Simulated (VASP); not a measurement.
# ZrOs (Cmmm) in VASP: further runs

The runs below take ZrOs through single point, with r2SCAN.

All numbers are computed with VASP 6.6.1; they aren't measurements. Logs are shortened: lines on timing, memory, paths and dates and some standing lists are left out, and cuts for length are marked.

### Step 1. The cell of the first run

The structure is orthorhombic, space group Cmmm (No. 65). Conventional cell: a = 4.557 Å, b = 4.672 Å, c = 3.263 Å, α = 90.00°, β = 90.00°, γ = 90.00°. Within 3.7 Å of Zr (site symmetry mmm) lie 8 Os at 2.80 to 2.85 Å and 6 Zr at 3.26 Å. Os (site symmetry mmm) has 8 Zr at 2.80 to 2.85 Å and 6 Os at 3.26 Å within 3.7 Å.

### Step 2. Single point, r2SCAN (strain +0.0250 x Voigt [0, 0, 0, 0, 1, 0])

POSCAR

```
ZrOs
1.0
    3.2630000000      0.0000000000      0.0407875000
    0.0000000000      3.2630000000      0.0000000000
    0.0407875000      0.0000000000      3.2630000000
Zr Os
1 1
Direct
    0.5000000000      0.5000000000      0.5000000000
    0.0000000000      0.0000000000      0.0000000000
```

INCAR.step1

```
  PREC = Accurate
  ENCUT = 520
  ISMEAR = 0
  SIGMA = 0.15
  LREAL = F
  LASPH = T
  NELM = 60
  NBANDS = 17
  GGA = PE
  ALGO = Normal
  EDIFF = 1E-4
  LWAVE = T
  LCHARG = F
```

INCAR.step2

```
  PREC = Accurate
  ENCUT = 520
  EDIFF = 1E-7
  ISMEAR = 0
  SIGMA = 0.15
  LREAL = F
  LASPH = T
  NELM = 60
  ALGO = Normal
  ISIF = 2
  LWAVE = F
  LCHARG = F
  METAGGA = R2SCAN
  LMIXTAU = T
  NBANDS = 17
  ISTART = 1
```

KPOINTS

```
regular mesh
0
Gamma
  14 14 14
```

Potentials or basis: VASP PAW PBE potentials, release 64 (Zr_sv, Os).

Started as:

```console
cat potpaw_PBE.64/Zr_sv/POTCAR potpaw_PBE.64/Os/POTCAR > POTCAR
cp INCAR.step1 INCAR
mpirun -np 1 vasp_std > vasp.out
cp INCAR.step2 INCAR
mpirun -np 1 vasp_std > vasp.out
```

OUTCAR:

```text
PREC = Accurate
   ENCUT = 520
   EDIFF = 1E-7
   ISMEAR = 0
   LREAL = F
   LASPH = T
   NELM = 60
   ISIF = 2
   METAGGA = R2SCAN
   ISTART = 1

 ion  position               nearest neighbor table
   1  0.500  0.500  0.500-   2 2.80   2 2.80   2 2.80   2 2.80   2 2.85   2 2.85   2 2.85   2 2.85

   2  0.000  0.000  0.000-   1 2.80   1 2.80   1 2.80   1 2.80   1 2.85   1 2.85   1 2.85   1 2.85

  LATTYP: Found a base centered orthorhombic cell.
 ALAT       =     4.5568966183
 B/A-ratio  =     1.0253164557
 C/A-ratio  =     0.7160574999

  Lattice vectors:

 A1 = (  -3.2630000000,   0.0000000000,  -0.0407875000)
 A2 = (   0.0407875000,   0.0000000000,   3.2630000000)
 A3 = (   0.0000000000,   3.2630000000,   0.0000000000)

Analysis of symmetry for initial positions (statically):
=====================================================================
 Subroutine PRICEL returns:
 Original cell was already a primitive cell.

 Routine SETGRP: Setting up the symmetry group for a
 base centered orthorhombic supercell.

 Subroutine GETGRP returns: Found  8 space group operations
 (whereof  8 operations were pure point group operations)
 out of a pool of  8 trial point group operations.

The static configuration has the point symmetry D_2h.

Analysis of symmetry for dynamics (positions and initial velocities):
=====================================================================
 Subroutine PRICEL returns:
 Original cell was already a primitive cell.

 Routine SETGRP: Setting up the symmetry group for a
 base centered orthorhombic supercell.

 Subroutine GETGRP returns: Found  8 space group operations
 (whereof  8 operations were pure point group operations)
 out of a pool of  8 trial point group operations.

The dynamic configuration has the point symmetry D_2h.

 Subroutine INISYM returns: Found  8 space group operations
 (whereof  8 operations are pure point group operations),
 and found     1 'primitive' translations

----------------------------------------------------------------------------------------

                                     Primitive cell

  volume of cell :      34.7363

  direct lattice vectors                    reciprocal lattice vectors
     3.263000000  0.000000000  0.040787500     0.306514335  0.000000000 -0.003831429
     0.000000000  3.263000000  0.000000000     0.000000000  0.306466442  0.000000000
     0.040787500  0.000000000  3.263000000    -0.003831429  0.000000000  0.306514335

  length of vectors
     3.263254912  3.263000000  3.263254912     0.306538280  0.306466442  0.306538280

  position of ions in fractional coordinates (direct lattice)
     0.500000000  0.500000000  0.500000000
     0.000000000  0.000000000  0.000000000

  ion indices of the primitive-cell ions
   primitive index   ion index
                 1           1
                 2           2

----------------------------------------------------------------------------------------

 KPOINTS: regular mesh

Automatic generation of k-mesh.
 Grid dimensions read from file:
 generate k-points for:   14   14   14

 Generating k-lattice:

  Cartesian coordinates                     Fractional coordinates (reciprocal lattice)
     0.021893881  0.000000000 -0.000273674     0.071428571  0.000000000  0.000000000
     0.000000000  0.021890460  0.000000000     0.000000000  0.071428571  0.000000000
    -0.000273674  0.000000000  0.021893881     0.000000000  0.000000000  0.071428571

  Length of vectors
     0.021895591  0.021890460  0.021895591

  Shift w.r.t. Gamma in fractional coordinates (k-lattice)
     0.000000000  0.000000000  0.000000000

 Subroutine IBZKPT returns following result:
 ===========================================

 Found    456 irreducible k-points:

 Following reciprocal coordinates:
            Coordinates               Weight
  0.000000  0.000000  0.000000      1.000000
  0.071429  0.000000 -0.000000      4.000000
  0.142857  0.000000 -0.000000      4.000000
  0.214286  0.000000  0.000000      4.000000
  0.285714  0.000000  0.000000      4.000000
  0.357143  0.000000  0.000000      4.000000
[... 16 lines left out ...]
  0.428571  0.142857  0.000000      8.000000
  0.500000  0.142857  0.000000      4.000000
 [... further k-points ...]
   k-points           NKPTS =    456   k-points in BZ     NKDIM =    456   number of bands    NBANDS=     17
   number of dos      NEDOS =    301   number of ions     NIONS =      2
   total plane-waves  NPLWV =  13824
   dimension x,y,z NGX =    24 NGY =   24 NGZ =   24
   dimension x,y,z NGXF=    48 NGYF=   48 NGZF=   48
   ions per type =               1   1
   NGX,Y,Z   is equivalent  to a cutoff of  12.23, 12.23, 12.23 a.u.
   NGXF,Y,Z  is equivalent  to a cutoff of  24.45, 24.46, 24.45 a.u.
 SYSTEM =  unknown system
   PREC   = accura    normal or accurate (medium, high low for compatibility)
   ISTART =      1    job   : 0-new  1-cont  2-samecut
   ICHARG =      0    charge: 1-file 2-atom 10-const
   ISPIN  =      1    spin polarized calculation?
   LNONCOLLINEAR =      F non collinear calculations
   LSORBIT =      F    spin-orbit coupling
   LASPH  =      T    aspherical Exc in radial PAW
   ENCUT  =  520.0 eV  38.22 Ry    6.18 a.u.   6.07  6.07  6.07*2*pi/ulx,y,z
   NELM   =     60;   NELMIN=  2; NELMDL=  0     # of ELM steps
   EDIFF  = 0.1E-06   stopping-criterion for ELM
   LREAL  =      F    real-space projection
   EDIFFG = 0.1E-05   stopping-criterion for IOM
   NSW    =      0    number of steps for IOM
   IBRION =     -1    ionic relax: 0-MD 1-quasi-New 2-CG
   NFREE  =      0    steps in history (QN), initial steepest desc. (CG)
   ISIF   =      2    stress and relaxation
   ISYM   =      2    0-nonsym 1-usesym 2-fastsym
   POTIM  = 0.5000    time-step for ionic-motion
   TEBEG  =    0.0;   TEEND  =   0.0 temperature during run
   PSTRESS=    0.0 pullay stress
   NELECT =      20.0000    total number of electrons
   NUPDOWN=      -1.0000    fix difference up-down
   EMIN   =  10.00;   EMAX   =-10.00  energy-range for DOS
   EFERMI =   0.00;   METHOD = LEGACY
   ISMEAR =     0;   SIGMA  =   0.15  broadening in eV -4-tet -1-fermi 0-gaus
   EFERMI_NEDOS =   21; number of points for ismear=-14 and -15
   IALGO  =     38    algorithm
   IMIX   =      4    mixing-type and parameters
     AMIX     =   0.40;   BMIX     =  1.00
     AMIX_MAG =   1.60;   BMIX_MAG =  1.00
  volume/ion in A,a.u.               =      17.37       117.21
  Fermi-wavevector in a.u.,A,eV,Ry     =   1.361937  2.573688 25.237074  1.854873
  Thomas-Fermi vector in A             =   2.488470
   LORBIT       =      0    0 simple, 1 ext, 2 COOP (PROOUT), +10 PAW based schemes
   METAGGA = R2SCAN    functional components
   LHFCALC =     F    Hartree Fock is set to
   AEXX    =    0.0000 exact exchange contribution
   IVDW    =     0    specifies the selected vdW correction
   LEPSILON=     F    determine dielectric tensor
   LRPA    =     F    only Hartree local field effects (RPA)
 non-spin polarized calculation
 Gauss-broadening in eV      SIGMA  =   0.15
  energy-cutoff  :      520.00
  volume of cell :       34.74
 maximum number of plane-waves:       960
   NGX = 13   NGY = 13   NGZ = 13

 number of electron      20.0000000 magnetization

 Free energy of the ion-electron system (eV)
  ---------------------------------------------------
  ext. energy  EPLUGINS =         0.00000000
  ---------------------------------------------------
  free energy    TOTEN  =       -77.07807924 eV

  energy without entropy =      -77.07443914  energy(sigma->0) =      -77.07625919

 E-fermi :   9.8160     XC(G=0): -13.7109

 val. band max:        9.8044899247   @ k =   0.0714   0.3571  -0.0000
 cond. band min:       9.8253902240   @ k =   0.5000   0.0000   0.1429
 fundamental gap:      0.0209002993
 Fermi energy:         9.8160485285

 k-point     1 :       0.0000    0.0000    0.0000
  band No.  band energies     occupation
      1     -40.7217      2.00000
      2     -17.8790      2.00000
      3     -17.8699      2.00000
      4     -17.8605      2.00000
      5       1.3819      2.00000
      6       4.4322      2.00000
[... 9 lines left out ...]
     16      18.0817      0.00000
     17      18.2138      0.00000

 k-point     2 :       0.0714    0.0000   -0.0000
  band No.  band energies     occupation
      1     -40.7193      2.00000
      2     -17.9004      2.00000
      3     -17.8688      2.00000
      4     -17.8661      2.00000
      5       1.4992      2.00000
      6       4.4888      2.00000
[... 9 lines left out ...]
     16      17.8558      0.00000
     17      18.8422      0.00000

 k-point     3 :       0.1429    0.0000   -0.0000
  band No.  band energies     occupation
      1     -40.7125      2.00000
      2     -17.9761      2.00000
      3     -17.8660      2.00000
      4     -17.8652      2.00000
      5       1.8417      2.00000
      6       4.6520      2.00000
[... 9 lines left out ...]
     16      17.0062      0.00000
     17      20.1421      0.00000

 k-point     4 :       0.2143    0.0000    0.0000
  band No.  band energies     occupation
      1     -40.7027      2.00000
      2     -18.0861      2.00000
      3     -17.8619      2.00000
      4     -17.8616      2.00000
      5       2.3820      2.00000
      6       4.9162      2.00000
[... 9 lines left out ...]
     16      16.0528      0.00000
     17      21.6844      0.00000

 k-point     5 :       0.2857    0.0000    0.0000
  band No.  band energies     occupation
      1     -40.6918      2.00000
      2     -18.2060      2.00000
      3     -17.8574      2.00000
      4     -17.8572      2.00000
      5       3.0719      2.00000
      6       5.2657      2.00000
[... 9 lines left out ...]
     16      15.4433      0.00000
     17      23.3500      0.00000

 k-point     6 :       0.3571    0.0000    0.0000
  band No.  band energies     occupation
      1     -40.6820      2.00000
      2     -18.3119      2.00000
      3     -17.8533      2.00000
      4     -17.8532      2.00000
      5       3.8318      2.00000
      6       5.6662      2.00000
[... 9 lines left out ...]
     16      15.4140      0.00000
     17      25.0582      0.00000

 k-point     7 :       0.4286    0.0000    0.0000
  band No.  band energies     occupation
      1     -40.6751      2.00000
      2     -18.3842      2.00000
      3     -17.8505      2.00000
      4     -17.8505      2.00000
      5       4.5147      2.00000
      6       6.0363      2.00000
[... 9 lines left out ...]
     16      15.6744      0.00000
     17      24.5067      0.00000

 k-point     8 :       0.5000    0.0000    0.0000
  band No.  band energies     occupation
      1     -40.6727      2.00000
      2     -18.4098      2.00000
      3     -17.8495      2.00000
      4     -17.8495      2.00000
      5       4.8274      2.00000
      6       6.1197      2.00000
[... 9 lines left out ...]
     16      15.8208      0.00000
     17      24.0688      0.00000
[... 203 lines left out ...]
      1     -40.7038      2.00000
      2     -17.9840      2.00000
      3     -17.9522      2.00000
      4     -17.8598      2.00000
      5       2.2577      2.00000
      6       4.8959      2.00000
[... 9 lines left out ...]
     16      17.9475      0.00000
     17      19.4420      0.00000

 k-point    20 :       0.2143    0.1429    0.0000
  band No.  band energies     occupation
      1     -40.6945      2.00000
      2     -18.0775      2.00000
      3     -17.9562      2.00000
      4     -17.8548      2.00000
      5       2.7382      2.00000
      6       5.1195      2.00000
[... 9 lines left out ...]
     16      17.2082      0.00000
     17      20.3523      0.00000

 k-point    21 :       0.2857    0.1429    0.0000
  band No.  band energies     occupation
      1     -40.6841      2.00000
      2     -18.1913      2.00000
      3     -17.9487      2.00000
      4     -17.8488      2.00000
      5       3.3356      2.00000
      6       5.3871      2.00000
[... 9 lines left out ...]
     16      16.2911      0.00000
     17      21.5954      0.00000

 k-point    22 :       0.3571    0.1429    0.0000
  band No.  band energies     occupation
      1     -40.6748      2.00000
      2     -18.2927      2.00000
      3     -17.9413      2.00000
      4     -17.8433      2.00000
      5       3.9682      2.00000
      6       5.6492      2.00000
[... 9 lines left out ...]
     16      15.7952      0.00000
     17      22.6796      0.00000

 k-point    23 :       0.4286    0.1429    0.0000
  band No.  band energies     occupation
      1     -40.6683      2.00000
      2     -18.3620      2.00000
      3     -17.9360      2.00000
      4     -17.8395      2.00000
      5       4.5135      2.00000
      6       5.8000      2.00000
[... 9 lines left out ...]
     16      15.7592      0.00000
     17      23.2812      0.00000

 k-point    24 :       0.5000    0.1429    0.0000
  band No.  band energies     occupation
      1     -40.6659      2.00000
      2     -18.3866      2.00000
      3     -17.9342      2.00000
      4     -17.8382      2.00000
      5       4.7580      2.00000
      6       5.8073      2.00000
[... 9 lines left out ...]
     16      15.8168      0.00000
     17      23.3250      0.00000

 [... further k-points ...]
[... 5 lines left out ...]
  --------------------------------------------------------------------------------------
  -------------------------------------------------------------------------------------
  Total        0.4823900      0.4931785      0.4823900      0.0000000      0.0000000     -0.5492692
  in kB       22.2497687     22.7473793     22.2497687      0.0000000      0.0000000    -25.3345068
  external PRESSURE =      22.4156389 kB  Pullay stress =       0.0000000 kB

 VOLUME and BASIS-vectors are now :
 -----------------------------------------------------------------------------
  energy-cutoff  :      520.00
  volume of cell :       34.74
      direct lattice vectors                 reciprocal lattice vectors
     3.263000000  0.000000000  0.040787500     0.306514335  0.000000000 -0.003831429
     0.000000000  3.263000000  0.000000000     0.000000000  0.306466442  0.000000000
     0.040787500  0.000000000  3.263000000    -0.003831429  0.000000000  0.306514335

 POSITION                                       TOTAL-FORCE (eV/Angst)
 -----------------------------------------------------------------------------------
      1.65189      1.63150      1.65189         0.000000      0.000000      0.000000
      0.00000      0.00000      0.00000        -0.000000      0.000000      0.000000
 -----------------------------------------------------------------------------------
    total drift:                                0.000000     -0.000000     -0.000000

  FREE ENERGIE OF THE ION-ELECTRON SYSTEM (eV)
  ---------------------------------------------------
  free  energy   TOTEN  =       -77.0780792372 eV

  energy  without entropy=      -77.0744391366  energy(sigma->0) =      -77.07625919
```

Run time: 3.2 min. Hardware: 1 thread of Intel Xeon 6975P-C (Granite Rapids), shared host; peak memory 0.39 GiB.

What came out:

- Free energy: -77.0781 eV
- Pressure: 2.2 GPa
- Band gap on the k mesh: zero (bands 10 and 11 overlap by 1.62 eV)

Levels at points of the mesh, in eV from the Fermi level:
| k point | band 8 | band 9 | band 10 | band 11 | band 12 | band 13 |
| --- | --- | --- | --- | --- | --- | --- |
| (0.00, 0.00, 0.00) | -1.91 | -1.76 | -1.59 | 2.40 | 2.41 | 5.23 |
| (0.50, 0.00, 0.00) | -1.90 | -1.89 | -1.04 | -0.86 | 1.06 | 1.07 |
| (0.00, 0.50, 0.00) | -1.91 | -1.88 | -1.03 | -0.86 | 1.02 | 1.10 |
| (0.50, 0.50, 0.00) | -3.54 | 0.67 | 0.73 | 1.11 | 1.11 | 2.99 |
| (0.50, 0.00, 0.50) | -3.48 | 0.66 | 0.73 | 0.91 | 1.31 | 3.00 |
| (0.50, 0.50, 0.50) | -2.37 | -2.29 | -2.20 | 0.77 | 0.77 | 4.15 |

Caveat: the cell differs from its parent crystal (strain +0.0250 x Voigt [0, 0, 0, 0, 1, 0]); the PAW data sets were made with another functional, which shifts forces and pressure a little; spin-orbit coupling is left out, which moves the levels of the heavy elements.

### Step 3. Single point, r2SCAN (strain -0.0200 x Voigt [0, 0, 0, 0, 1, 0])

POSCAR

```
ZrOs
1.0
    3.2630000000      0.0000000000     -0.0326300000
    0.0000000000      3.2630000000      0.0000000000
   -0.0326300000      0.0000000000      3.2630000000
Zr Os
1 1
Direct
    0.5000000000      0.5000000000      0.5000000000
    0.0000000000      0.0000000000      0.0000000000
```

INCAR.step1

```
  PREC = Accurate
  ENCUT = 520
  ISMEAR = 0
  SIGMA = 0.15
  LREAL = False
  LASPH = True
  NELM = 100
  NBANDS = 17
  GGA = PE
  ALGO = Normal
  EDIFF = 1E-4
  LWAVE = True
  LCHARG = False
```

INCAR.step2

```
  PREC = Accurate
  ENCUT = 520
  EDIFF = 1E-6
  ISMEAR = 0
  SIGMA = 0.15
  LREAL = False
  LASPH = True
  NELM = 100
  ALGO = Normal
  ISIF = 2
  LWAVE = False
  LCHARG = False
  METAGGA = R2SCAN
  LMIXTAU = True
  NBANDS = 17
  ISTART = 1
```

KPOINTS

```
Automatic mesh
0
Gamma
  14 14 14
```

Potentials or basis: VASP PAW PBE potentials, release 64 (Zr_sv, Os).

Started as:

```console
cat potpaw_PBE.64/Zr_sv/POTCAR potpaw_PBE.64/Os/POTCAR > POTCAR
cp INCAR.step1 INCAR
mpirun -np 1 vasp_std > vasp.out
cp INCAR.step2 INCAR
mpirun -np 1 vasp_std > vasp.out
```

Run time: 2.8 min. Hardware: 1 thread of Intel Xeon 6975P-C (Granite Rapids), shared host; peak memory 0.39 GiB.

Results (log left out):

```
Free energy            : -77.0806 eV
Pressure               : 2.2 GPa
Band gap on the k mesh : zero (bands 10 and 11 overlap by 1.62 eV)
```

Stress tensor (GPa, compression positive):
```
2.18 0.00 2.03
0.00 2.21 0.00
2.03 0.00 2.18
```

Levels at points of the mesh, in eV from the Fermi level:
```
           k point  band 7  band 8  band 9  band 10  band 11  band 12  band 13  band 14
(0.00, 0.00, 0.00)   -5.38   -1.88   -1.76    -1.62     2.40     2.41     5.26     5.40
(0.50, 0.00, 0.00)   -3.61   -1.90   -1.90    -1.04    -0.86     1.06     1.07     1.18
(0.00, 0.50, 0.00)   -3.61   -1.91   -1.89    -1.03    -0.86     1.03     1.09     1.18
(0.50, 0.50, 0.00)   -3.54   -3.54    0.67     0.73     1.11     1.11     2.99     5.36
(0.50, 0.00, 0.50)   -3.59   -3.49    0.66     0.73     0.95     1.27     2.99     5.36
(0.50, 0.50, 0.50)   -3.13   -2.36   -2.29    -2.22     0.77     0.77     4.15     5.54
```

Caveat: the cell differs from its parent crystal (strain -0.0200 x Voigt [0, 0, 0, 0, 1, 0]); the PAW data sets were made with another functional, which shifts forces and pressure a little; spin-orbit coupling is left out, which moves the levels of the heavy elements.

(Part 1 of 2 ends here.)

The gap in the log of VASP goes by the Fermi energy; the results here count the filled bands.